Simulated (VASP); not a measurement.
# C: convergence, surface energy

C, slab, 18 atoms in the cell. RPBE; PAW potentials C (PBE set). VASP 6.6.1.

Wanted: surface energy, atoms not relaxed within 0.02 J/m²; face levels within 0.04 eV.

Face: (1 1 0); Starting cell: bulk cell relaxed first with the same functional.

Face levels: vacuum level at each face, counted from the middle of the gap, or from the Fermi level of a metal.

The series start from vacuum (Å): 12; k spacing (1/Å): 0.35; Smearing SIGMA (eV): 0.05; Cutoff ENCUT (eV): 525; SCF threshold EDIFF (eV): 1e-6; PREC: Accurate; LREAL: .FALSE.; ALGO: Normal; atomic planes: 6. Each series keeps the choices made before it, and each single choice may use up half of a tolerance.

## Vacuum (Å)

| Vacuum (Å) | Surface energy, atoms not relaxed (J/m²) | Face levels, largest deviation (eV) | Time (s) |
|---|---|---|---|
| 5 | 6.438 | 0.060 | 20 |
| 7 | 6.438 | 0.001 | 23 |
| 9 | 6.437 | 0.012 | 28 |
| 12 | 6.437 | 0.001 | 35 |
| 15 | 6.436 | 0.001 | 37 |
| 20 (reference) | 6.435 | 0.000 | 45 |

Chosen: 7, the loosest value from which every tighter one stays within half of the tolerance.

## k spacing (1/Å)

| k spacing (1/Å) | Surface energy, atoms not relaxed (J/m²) | Face levels, largest deviation (eV) | Time (s) |
|---|---|---|---|
| 0.8 | 6.473 | 0.026 | 11 |
| 0.6 | 6.330 | 0.200 | 11 |
| 0.45 | 6.480 | 0.128 | 14 |
| 0.35 | 6.438 | 0.051 | 23 |
| 0.25 | 6.423 | 0.053 | 42 |
| 0.2 (reference) | 6.424 | 0.000 | 62 |

Chosen: 0.2; the next looser run already misses, so convergence isn't shown beyond this value.

## Smearing SIGMA (eV)

| Smearing SIGMA (eV) | Surface energy, atoms not relaxed (J/m²) | Face levels, largest deviation (eV) | Time (s) |
|---|---|---|---|
| 0.2 | 6.423 | 0.086 | 54 |
| 0.1 | 6.422 | 0.043 | 53 |
| 0.05 | 6.424 | 0.016 | 62 |
| 0.02 (reference) | 6.424 | 0.000 | 53 |

Chosen: 0.05.

## Cutoff ENCUT (eV)

| Cutoff ENCUT (eV) | Surface energy, atoms not relaxed (J/m²) | Face levels, largest deviation (eV) | Time (s) |
|---|---|---|---|
| 320 | 6.468 | 0.003 | 24 |
| 400 | 6.425 | 0.000 | 41 |
| 460 | 6.424 | 0.002 | 48 |
| 525 | 6.424 | 0.002 | 62 |
| 600 | 6.428 | 0.001 | 60 |
| 725 (reference) | 6.431 | 0.000 | 87 |

Chosen: 400.

## SCF threshold EDIFF (eV)

| SCF threshold EDIFF (eV) | Surface energy, atoms not relaxed (J/m²) | Face levels, largest deviation (eV) | Time (s) |
|---|---|---|---|
| 0.001 | 6.424 | 0.149 | 29 |
| 0.0001 | 6.425 | 0.002 | 34 |
| 1e-5 | 6.425 | 0.000 | 38 |
| 1e-6 | 6.425 | 0.000 | 41 |
| 1e-7 (reference) | 6.425 | 0.000 | 44 |

Chosen: 0.0001.

## PREC

| PREC | Surface energy, atoms not relaxed (J/m²) | Face levels, largest deviation (eV) | Time (s) |
|---|---|---|---|
| Accurate | 6.425 | 0.000 | 34 |
| Normal | 6.429 | 0.002 | 17 |

Chosen: Normal, the fastest of those that stay within half of the tolerance.

## LREAL

| LREAL | Surface energy, atoms not relaxed (J/m²) | Face levels, largest deviation (eV) | Time (s) |
|---|---|---|---|
| .FALSE. | 6.429 | 0.000 | 17 |
| Auto | 6.429 | 0.000 | 23 |

Chosen: .FALSE.; no other choice that stays within half of the tolerance saves 30 % of the time.

## ALGO

| ALGO | Surface energy, atoms not relaxed (J/m²) | Face levels, largest deviation (eV) | Time (s) |
|---|---|---|---|
| Normal | 6.429 | 0.000 | 17 |
| Fast | 6.429 | 0.006 | 16 |
| All | 6.429 | 0.004 | 18 |

Chosen: Normal.

## Atomic planes

| Atomic planes | Surface energy, atoms not relaxed (J/m²) | Face levels, largest deviation (eV) | Time (s) |
|---|---|---|---|
| 4 | 6.304 | 0.006 | 13 |
| 6 | 6.429 | 0.097 | 17 |
| 9 | 6.450 | 0.005 | 25 |
| 11 (reference) | 6.451 | 0.000 | 32 |

Chosen: 9.

## All choices together

| Input | Surface energy, atoms not relaxed (J/m²) | Face levels, largest deviation (eV) | Time (s) |
|---|---|---|---|
| program defaults, thin vacuum, coarse mesh (naive) | 6.451 | 0.084 | 4.8 |
| chosen settings | 6.450 | 0.006 | 25 |
| reference settings throughout | 6.441 | 0.000 | 389 |

The chosen settings stay within the tolerance of the reference run, but the reference itself isn't shown to be converged in: k spacing (1/Å).

Values of the reference run: Face levels: 5.896, 5.896 eV.

## The input

INCAR.step1:
```
ALGO = Normal
EDIFF = 1E-4
ENCUT = 400
GGA = RP
ISMEAR = 0
KPAR = 4
LASPH = True
LCHARG = False
LREAL = False
LWAVE = False
NELM = 120
PREC = Normal
SIGMA = 0.05
```

INCAR.step2, as INCAR.step1 but for:
```
+ DIPOL = 0.5 0.5 0.5
+ IDIPOL = 3
+ LDIPOL = True
+ LVACPOTAV = True
+ LVHAR = True
```

KPOINTS.step1:
```
Automatic mesh
0
Gamma
  13 9 42
  0 0 0
```

KPOINTS.step2:
```
Automatic mesh
0
Gamma
  13 9 1
  0 0 0
```

POSCAR.step1:
```
C
1.0
    2.5372131590      0.0000000000      0.0000000000
    0.0000000000      3.5881612601      0.0000000000
    1.2686065795      1.7940806301      1.2686065795
C
2
Direct
    0.5000000000      0.7500000000      0.0000000000
    0.0000000000      0.0000000000      0.0000000000
```

POSCAR.step2:
```
C
1.0
    2.5372131590      0.0000000000      0.0000000000
    0.0000000000      3.5881612601      0.0000000000
    0.0000000000      0.0000000000     17.1488526371
C
18
Direct
    0.7500000000      0.0000000000      0.2040952870
    0.2500000000      0.2500000000      0.2040952870
    0.2500000000      0.5000000000      0.2780714652
    0.7500000000      0.7500000000      0.2780714652
    0.7500000000      0.0000000000      0.3520476435
    0.2500000000      0.2500000000      0.3520476435
    0.2500000001      0.5000000000      0.4260238217
    0.7500000001      0.7500000000      0.4260238217
    0.7500000001      0.0000000000      0.5000000000
    0.2500000001      0.2500000000      0.5000000000
    0.2500000001      0.5000000000      0.5739761783
    0.7500000001      0.7500000000      0.5739761783
    0.7500000001      0.0000000000      0.6479523565
    0.2500000001      0.2500000000      0.6479523565
    0.2500000001      0.5000000000      0.7219285348
    0.7500000001      0.7500000000      0.7219285348
    0.7500000002      0.0000000000      0.7959047130
    0.2500000002      0.2500000000      0.7959047130
```

Commands (each step's output is kept before the next begins):
```
cat potpaw_PBE.64/C/POTCAR > POTCAR
cp INCAR.step1 INCAR
cp KPOINTS.step1 KPOINTS
cp POSCAR.step1 POSCAR
mpirun -np 4 vasp_std > vasp.out
rm WAVECAR CHG
cp INCAR.step2 INCAR
cp KPOINTS.step2 KPOINTS
cp POSCAR.step2 POSCAR
mpirun -np 4 vasp_std > vasp.out
```

Limits: The program found no field-free region, so the vacuum level is rough; the atoms keep their starting positions, so the number serves for convergence, not as the relaxed result.

The chosen input took VASP 6.6.1 25 s on 4 cores (AMD EPYC 9R45 (Zen 5)), a shared host.

## An input that fails: vacuum far too thin

It runs to its end, but against the starting run it is off by 2.540 J/m² in the surface energy, atoms not relaxed, 4.229 eV in the face levels.

Vacuum (Å): 12 becomes 2.
